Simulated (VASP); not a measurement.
# Ba8Mg8F31 (a cell with a defect) in VASP: further runs, part 2 of 2

VASP 6.6.1. Earlier steps stand in the parts before.

## Step 3: Single point, PBEsol

INCAR

```
SYSTEM = Ba8Mg8F31
PREC = Accurate
ENCUT = 520
EDIFF = 1E-6
ISMEAR = 0
SIGMA = 0.01
LREAL = Auto
LASPH = .True.
NELM = 60
ALGO = Normal
ISIF = 2
LWAVE = .False.
LCHARG = .False.
GGA = PS
NBANDS = 186
NELECT = 312.0
```

KPOINTS

```
Automatic mesh
0
Gamma
  1 1 1
  0.25 0.25 0.25
```

POSCAR

```
Ba8Mg8F31
1.0
    8.2876267800      0.0000000000      0.0000000000
    0.0000000000      0.0000000000    -11.4380916700
   -2.0719067000      7.1811618800      0.0000000000
Ba Mg F
8 8 31
Direct
    0.4229275847      0.3519493563      0.6734202739
    0.0725436142      0.1019899152      0.3088273231
    0.4287707264      0.8672018276      0.7191109303
    0.0746769856      0.6182333735      0.2964187461
    0.9259525445      0.3687567928      0.6965150046
    0.5776825998      0.0991499310      0.3143987056
    0.9257903924      0.8526089213      0.7043648485
    0.5740295979      0.6279088512      0.2823896793
    0.2086461089      0.1306330674      0.8331934442
    0.2717786162      0.3742652292      0.1621234863
    0.2095400131      0.6262323477      0.8211274301
    0.2898823656      0.8776822471      0.1739643279
    0.7098720709      0.1317610528      0.8370009060
    0.8154954096      0.3792568835      0.1714056890
    0.7015628709      0.6265245293      0.8246849325
    0.7953018144      0.8781598618      0.1743068909
    0.1417969938      0.2291717951      0.6062688842
    0.3279196679      0.2398657992      0.3245690654
    0.1572265583     -0.0042598015      0.6703810721
    0.4042556564      0.4603500437      0.3659826981
    0.2761953524      0.2895003901     -0.0521191426
    0.2682424958      0.0347084122      0.0569966263
    0.4557775934      0.1237225615      0.8206463102
    0.0406424218      0.3843619309      0.1540779916
    0.1571962214      0.7308322263      0.6050091994
    0.3308587802      0.7421024630      0.3346444545
    0.1727782414      0.4971365997      0.6399663560
    0.3482748679      0.9742032431      0.4015784699
    0.2309915634      0.7814063970     -0.0483391136
    0.2605454375      0.5287772799      0.0428611700
    0.4610620150      0.6365992868      0.8499904475
    0.0401269049      0.8807449084      0.1656159574
    0.6644257804      0.2281742510      0.6101852421
    0.8245931220      0.2466230453      0.3277638131
    0.6773090059     -0.0044642062      0.6745473895
    0.8400049027      0.4795869065      0.3863046184
    0.7033834706      0.2908034920     -0.0440721161
    0.7603614804      0.0359372885      0.0595162743
    0.9689355138      0.1533552144      0.8728949583
    0.6451011578      0.7294744823      0.6057404182
    0.8420869074      0.7460222602      0.3444826953
    0.6643952255      0.4909357402      0.6698591510
    0.8472478538      0.9748063157      0.3999557520
    0.7442389804      0.7798042940     -0.0442882371
    0.7529237788      0.5312376553      0.0511115062
    0.9586910848      0.6221757270      0.8314476264
    0.5406016278      0.8746596276      0.1625881744
```

Potentials or basis: VASP PAW PBE potentials, release 64 (Ba_sv, Mg, F).

On the command line:

```bash
cat potpaw_PBE.64/Ba_sv/POTCAR potpaw_PBE.64/Mg/POTCAR potpaw_PBE.64/F/POTCAR > POTCAR
mpirun -np 1 vasp_std > vasp.out
```

OUTCAR:

```text
SYSTEM = Ba8Mg8F31
   PREC = Accurate
   ENCUT = 520
   EDIFF = 1E-6
   ISMEAR = 0
   LREAL = Auto
   LASPH = .True.
   NELM = 60
   ISIF = 2
   GGA = PS
   NELECT = 312.0

 ion  position               nearest neighbor table
   1  0.423  0.352  0.673-  42 2.56  20 2.58  33 2.60  27 2.61  17 2.65  21 2.75  37 2.76  18 2.81
                            23 2.82  13 3.45   9 3.49  10 3.69  15 3.88  11 3.91   5 4.13   5 4.17
   2  0.073  0.102  0.309-  17 2.58  43 2.60  18 2.62  28 2.64  34 2.67  32 2.73  38 2.84  19 2.87
                            22 2.91  39 3.19  16 3.40  12 3.44   9 3.78  14 3.80  10 3.83  13 3.96
   3  0.429  0.867  0.719-  28 2.59  35 2.62  19 2.63  25 2.68  40 2.69  31 2.80  29 2.87  44 2.90
                            23 3.02  26 3.11  47 3.19  11 3.50  15 3.51   9 3.74  13 3.77  12 3.88
[... 670 lines left out ...]
  external PRESSURE =       6.0169084 kB  Pullay stress =       0.0000000 kB

 VOLUME and BASIS-vectors are now :
 -----------------------------------------------------------------------------
  energy-cutoff  :      520.00
  volume of cell :      680.74
      direct lattice vectors                 reciprocal lattice vectors
     8.287626780  0.000000000  0.000000000     0.120661804  0.034813308  0.000000000
     0.000000000  0.000000000-11.438091670     0.000000000  0.000000000 -0.087427171
    -2.071906700  7.181161880  0.000000000     0.000000000  0.139253232  0.000000000

 POSITION                                       TOTAL-FORCE (eV/Angst)
 -----------------------------------------------------------------------------------
      2.10980      4.83594     -4.02563        -0.047027      0.087470      0.001979
     -0.03865      2.21774     -1.16657         0.013424     -0.086533     -0.020093
      2.06356      5.16405     -9.91913         0.007069      0.083797      0.016671
      0.00474      2.12863     -7.07141         0.034851     -0.082384      0.145949
      6.23084      5.00179     -4.21787         0.036990      0.131481      0.016404
      4.13621      2.25775     -1.13409        -0.004941     -0.077823     -0.009854
[... 39 lines left out ...]
      6.22259      5.97076     -7.11650         0.009048      0.011755      0.021562
      4.14344      1.16757    -10.00444         0.006386     -0.011326      0.021560
 -----------------------------------------------------------------------------------
    total drift:                               -0.001483      0.012405      0.007062

  FREE ENERGIE OF THE ION-ELECTRON SYSTEM (eV)
  ---------------------------------------------------
  free  energy   TOTEN  =      -267.1124189865 eV

  energy  without entropy=     -267.1124189865  energy(sigma->0) =     -267.11241899
```

stdout:

```text
POSCAR found type information on POSCAR BaMgF
 POSCAR found :  3 types and      47 ions
 scaLAPACK will be used
 -----------------------------------------------------------------------------
|                                                                             |
|                                                                             |
|     You enforced a specific xc type in the INCAR file but a different       |
|     I HOPE YOU KNOW WHAT YOU ARE DOING!                                     |
|                                                                             |
 -----------------------------------------------------------------------------

 LDA part: xc-table for (Slater+PW92), standard interpolation
 POSCAR, INCAR and KPOINTS ok, starting setup
 FFT: planning ... GRIDC
 FFT: planning ... GRID_SOFT
 FFT: planning ... GRID
 WAVECAR not read
 entering main loop
 the old and the new charge density differ
 old charge density:   313.00000 new  312.00000
    0.280E+01
```

Wall time 6.5 min (1 thread of Intel Xeon 6975P-C (Granite Rapids), shared host); peak memory 0.72 GiB.

Results:

| Property | Result |
| --- | --- |
| Free energy | -267.1124 eV |
| Largest force | 0.247 eV/Å |

Forces in eV/Å, atoms in the order of the input:
```
Ba  -0.047  0.087  0.002
Ba   0.013 -0.087 -0.020
Ba   0.007  0.084  0.017
Ba   0.035 -0.082  0.146
Ba   0.037  0.131  0.016
Ba  -0.005 -0.078 -0.010
Ba   0.002  0.089  0.015
Ba   0.021 -0.103  0.040
Mg   0.008 -0.014 -0.001
Mg  -0.010  0.016 -0.014
Mg  -0.003 -0.014 -0.014
Mg  -0.010  0.014  0.009
Mg   0.002 -0.013  0.009
Mg   0.008  0.012  0.000
Mg  -0.005 -0.011  0.003
Mg   0.018  0.010  0.008
F    0.005  0.063  0.055
F    0.038 -0.032 -0.106
F    0.009  0.019 -0.115
F   -0.238  0.004 -0.065
F   -0.030  0.049  0.036
F    0.003 -0.036  0.014
F    0.006  0.018  0.020
F   -0.005 -0.020  0.039
F    0.025  0.069  0.034
F    0.018  0.005 -0.162
F   -0.012  0.006 -0.103
F   -0.016 -0.053  0.065
F    0.017  0.042  0.027
F    0.008 -0.079  0.050
F    0.007 -0.004  0.042
F    0.008 -0.035  0.030
F    0.015  0.058  0.050
F    0.007 -0.023 -0.093
F    0.002  0.008 -0.119
F   -0.028 -0.083  0.046
F    0.023  0.036  0.025
F    0.003 -0.048  0.025
F    0.000  0.015  0.041
F   -0.012  0.042  0.048
F    0.022 -0.009 -0.126
F   -0.005  0.009 -0.145
F    0.026 -0.038  0.082
F   -0.005  0.030  0.023
F    0.022 -0.052  0.033
F    0.009  0.012  0.022
F    0.006 -0.011  0.022
```

Caveat: the k points lie up to 0.87 Å⁻¹ apart; the cell carries a net charge on a neutralising background, which shifts energy and pressure; the cell is charged against a uniform background, so pressure and absolute levels hang on convention; the PAW data sets were made with another functional, which shifts forces and pressure a little; spin-orbit coupling is left out, which moves the levels of the heavy elements.

## Step 4: Single point, PBEsol

INCAR

```
PREC = Accurate ; ENCUT = 520
EDIFF = 1E-6 ; ISMEAR = 0
SIGMA = 0.01 ; LREAL = Auto
LASPH = True ; NELM = 60
ALGO = Normal ; ISIF = 2
LWAVE = False ; LCHARG = False
GGA = PS ; NELECT = 312.0
NBANDS = 186
```

KPOINTS is that of step 3.

POSCAR

```
Ba8Mg8F31
1.0
    8.2876267800      0.0000000000      0.0000000000
    0.0000000000      0.0000000000    -11.4380916700
   -2.0719067000      7.1811618800      0.0000000000
Ba Mg F
8 8 31
Direct
    0.4239158836      0.3486283477      0.6653121152
    0.0697919180      0.1001994068      0.3100879826
    0.4277846254      0.8671886261      0.7187559738
    0.0647269593      0.6269900790      0.2831391402
    0.9249475642      0.3696001153      0.6933430945
    0.5744743759      0.1035990123      0.3105203639
    0.9251434898      0.8521662775      0.7032160094
    0.5747204277      0.6261714110      0.2837538039
    0.2075002116      0.1308481382      0.8325028874
    0.2764353433      0.3727425975      0.1599714669
    0.2106763951      0.6253713649      0.8246400929
    0.2914034539      0.8778783463      0.1748399522
    0.7120798335      0.1318388629      0.8378219431
    0.8169336066      0.3807227749      0.1739136397
    0.7002832757      0.6267931930      0.8262970671
    0.7914340757      0.8798319064      0.1749761419
    0.1407170754      0.2288153545      0.6058099055
    0.3156142291      0.2372108983      0.3244330150
    0.1568778474     -0.0044458465      0.6695876072
    0.4722375406      0.4261605992      0.3354656308
    0.2753994410      0.2901285543     -0.0564128767
    0.2669095146      0.0344546985      0.0560268668
    0.4563965786      0.1251179866      0.8210039125
    0.0456838280      0.3884821986      0.1602120965
    0.1567978389      0.7285681249      0.6054452013
    0.3322050102      0.7415799108      0.3358737820
    0.1812356829      0.4950423692      0.6471554433
    0.3500624613      0.9745361658      0.4015383650
    0.2281344917      0.7815333412     -0.0475052653
    0.2602108628      0.5339969443      0.0590584096
    0.4618418920      0.6380778552      0.8561192607
    0.0402891992      0.8782733423      0.1712692209
    0.6665179542      0.2262251497      0.6102355125
    0.8263947501      0.2478360973      0.3292142747
    0.6775131836     -0.0056257636      0.6783555477
    0.8506522539      0.4836623241      0.3887078507
    0.7071219119      0.2920159321     -0.0445355508
    0.7609831755      0.0368877967      0.0607404494
    0.9694714252      0.1532698854      0.8727817455
    0.6441050832      0.7295374299      0.6082317977
    0.8379131485      0.7492295260      0.3479864459
    0.6604669397      0.4924195541      0.6701983719
    0.8420289944      0.9762872446      0.4007449001
    0.7485224864      0.7786284860     -0.0401847229
    0.7545138616      0.5324031469      0.0525232555
    0.9594262625      0.6204722960      0.8331363504
    0.5386693996      0.8766182585      0.1585597176
```

On the command line:

```bash
cat potpaw_PBE.64/Ba_sv/POTCAR potpaw_PBE.64/Mg/POTCAR potpaw_PBE.64/F/POTCAR > POTCAR
mpirun -np 1 vasp_std > vasp.out
```

Run time: 6.9 min. Hardware: 1 thread of Intel Xeon 6975P-C (Granite Rapids), shared host; peak memory 0.73 GiB.

It converged, with:

- Free energy: -266.9922 eV
- Largest force: 0.153 eV/Å

Forces on the atoms (eV/Å):
```
Ba  -0.036  0.022 -0.009
Ba  -0.007 -0.081 -0.003
Ba   0.007  0.087  0.018
Ba   0.031 -0.078  0.118
Ba   0.021  0.120  0.011
Ba  -0.014 -0.089 -0.019
Ba  -0.005  0.088  0.019
Ba   0.026 -0.080 -0.012
Mg   0.002 -0.013  0.000
Mg  -0.002  0.004  0.002
Mg   0.002 -0.003 -0.003
Mg  -0.002  0.011  0.008
Mg   0.001 -0.012  0.011
Mg   0.008  0.010 -0.012
Mg   0.000 -0.009  0.002
Mg   0.001  0.018  0.005
F   -0.004  0.066  0.057
F    0.028 -0.037 -0.112
F    0.004  0.014 -0.111
F   -0.055 -0.024  0.116
F   -0.026  0.036  0.026
F   -0.011 -0.041  0.015
F    0.000  0.024  0.017
F    0.006  0.002  0.025
F    0.021  0.053  0.051
F    0.013  0.015 -0.152
F   -0.015  0.005 -0.118
F   -0.020 -0.057  0.061
F    0.012  0.046  0.025
F    0.006 -0.054  0.032
F   -0.004  0.004  0.038
F    0.002 -0.029  0.031
F    0.033  0.068  0.063
F    0.007 -0.021 -0.100
F   -0.005  0.016 -0.123
F   -0.011 -0.078  0.025
F    0.020  0.033  0.018
F    0.000 -0.050  0.019
F    0.001  0.015  0.039
F   -0.017  0.046  0.058
F   -0.008 -0.003 -0.145
F   -0.007  0.015 -0.148
F    0.001 -0.037  0.072
F   -0.012  0.035  0.022
F    0.012 -0.053  0.030
F    0.001  0.014  0.020
F   -0.004 -0.015  0.012
```

Levels at points of the mesh, in eV from the Fermi level:
```
           k point  band 153  band 154  band 155  band 156  band 157  band 158  band 159  band 160
(0.25, 0.25, 0.25)     -0.17     -0.15     -0.12     -0.09      7.10      7.65      7.92      8.23
```

Caveat: the k points lie up to 0.87 Å⁻¹ apart; the cell carries a net charge on a neutralising background, which shifts energy and pressure; the cell is charged against a uniform background, so pressure and absolute levels hang on convention; the PAW data sets were made with another functional, which shifts forces and pressure a little; spin-orbit coupling is left out, which moves the levels of the heavy elements.

## Step 5: Single point, PBEsol

INCAR

```
SYSTEM = Ba8Mg8F31
PREC = Accurate
ENCUT = 520
EDIFF = 1E-6
ISMEAR = 0
SIGMA = 0.01
LREAL = Auto
LASPH = .TRUE.
NELM = 80
ALGO = Normal
ISIF = 2
LWAVE = .FALSE.
LCHARG = .TRUE.
GGA = PS
LELF = .TRUE.
LVHAR = .TRUE.
NBANDS = 186
NELECT = 312.0
```

KPOINTS is that of step 4.

POSCAR

```
Ba8Mg8F31
1.0
    8.2876267800      0.0000000000      0.0000000000
    0.0000000000      0.0000000000    -11.4380916700
   -2.0719067000      7.1811618800      0.0000000000
Ba Mg F
8 8 31
Direct
    0.4251197944      0.3448991417      0.6878399460
    0.0723228288      0.1037125802      0.3090151757
    0.4277751916      0.8659683176      0.7167968201
    0.0599279472      0.6303659918      0.2744884509
    0.9235548257      0.3688294448      0.6947792131
    0.5749404504      0.1099591642      0.3070142460
    0.9245160563      0.8518752324      0.7006097459
    0.5778148153      0.6218203355      0.2892203288
    0.2034965399      0.1280339450      0.8321018381
    0.2839285842      0.3740855663      0.1599522500
    0.2115212889      0.6252383882      0.8289950985
    0.2942002492      0.8783609443      0.1771131220
    0.7139417546      0.1304463230      0.8378315516
    0.8058450974      0.3820578752      0.1805368019
    0.6983459756      0.6253968937      0.8241673282
    0.7906150579      0.8812367737      0.1753377825
    0.1414200470      0.2275279020      0.6084461084
    0.3219623391      0.2513604614      0.3438082919
    0.1584203987     -0.0064538738      0.6692942006
    0.5250201337      0.4005146254      0.2470902383
    0.2640119381      0.2861606721     -0.0552826975
    0.2658864142      0.0360046948      0.0591645206
    0.4567467357      0.1253138234      0.8267816684
    0.0461994041      0.3892791847      0.1621431211
    0.1564328396      0.7254026493      0.6059568177
    0.3345580313      0.7413831122      0.3375736462
    0.1860043622      0.4909039167      0.6630765438
    0.3530297930      0.9771005796      0.4021904879
    0.2261345914      0.7816940324     -0.0461791567
    0.2646326635      0.5378034359      0.0748121278
    0.4619564020      0.6376828592      0.8579991794
    0.0420512551      0.8788635631      0.1755793869
    0.6636022745      0.2268139717      0.6120121052
    0.8335564077      0.2478267426      0.3371138321
    0.6771288355     -0.0066826707      0.6796295755
    0.8599566241      0.4882222630      0.3942178226
    0.7128543593      0.2903913604     -0.0425096948
    0.7626800436      0.0378075305      0.0617762150
    0.9674325387      0.1492204337      0.8687489719
    0.6449037926      0.7295974049      0.6094786712
    0.8345150609      0.7506635939      0.3484362338
    0.6463553434      0.4946281393      0.6516233833
    0.8423774121      0.9792257593      0.4004179335
    0.7519701965      0.7771561250     -0.0382322533
    0.7550132173      0.5319660985      0.0494692928
    0.9587896184      0.6173199345      0.8338746710
    0.5382182903      0.8782850575      0.1560042816
```

On the command line:

```bash
cat potpaw_PBE.64/Ba_sv/POTCAR potpaw_PBE.64/Mg/POTCAR potpaw_PBE.64/F/POTCAR > POTCAR
mpirun -np 1 vasp_std > vasp.out
```

Run time: 6.6 min. Hardware: 1 thread of Intel Xeon 6975P-C (Granite Rapids), shared host; peak memory 0.73 GiB.

Results (log left out):

- Free energy: -267.2270 eV
- Largest force: 0.396 eV/Å

Forces in eV/Å, atoms in the order of the input:
```
Ba  -0.011  0.085 -0.023
Ba   0.035 -0.087 -0.015
Ba  -0.013  0.082  0.031
Ba   0.024 -0.083  0.071
Ba  -0.027  0.115  0.004
Ba  -0.040 -0.099 -0.051
Ba   0.006  0.083  0.020
Ba  -0.007 -0.039  0.022
Mg  -0.013 -0.002  0.018
Mg   0.032  0.007  0.000
Mg  -0.006  0.007 -0.005
Mg  -0.006  0.015 -0.002
Mg   0.000 -0.013  0.007
Mg  -0.051  0.029 -0.015
Mg   0.002 -0.015  0.005
Mg   0.002  0.018  0.004
F   -0.014  0.065  0.051
F    0.008 -0.001 -0.149
F   -0.002  0.011 -0.111
F    0.203 -0.263  0.215
F   -0.075  0.038  0.045
F   -0.015 -0.035  0.009
F   -0.003  0.047  0.031
F   -0.001  0.009  0.019
F    0.013  0.051  0.068
F    0.016  0.023 -0.134
F   -0.021  0.036 -0.113
F   -0.003 -0.059  0.047
F    0.005  0.048  0.020
F    0.004 -0.021  0.025
F   -0.006  0.010  0.039
F   -0.007 -0.017  0.022
F    0.012  0.070  0.056
F    0.022  0.006 -0.102
F   -0.004  0.013 -0.118
F    0.014 -0.054  0.008
F    0.043  0.048  0.026
F    0.000 -0.041  0.018
F   -0.008 -0.004  0.053
F   -0.023  0.043  0.058
F   -0.032 -0.012 -0.154
F   -0.030 -0.044 -0.131
F   -0.003 -0.041  0.046
F   -0.015  0.039  0.020
F    0.003 -0.062  0.033
F   -0.002  0.014  0.023
F   -0.004 -0.017  0.007
```

Levels at points of the mesh, in eV from the Fermi level:
```tsv
k point	band 153	band 154	band 155	band 156	band 157	band 158	band 159	band 160
(0.25, 0.25, 0.25)	-0.17	-0.13	-0.10	-0.05	6.80	7.75	8.11	8.31
```

Caveat: the k points lie up to 0.87 Å⁻¹ apart; the cell carries a net charge on a neutralising background, which shifts energy and pressure; the cell is charged against a uniform background, so pressure and absolute levels hang on convention; the PAW data sets were made with another functional, which shifts forces and pressure a little; spin-orbit coupling is left out, which moves the levels of the heavy elements.
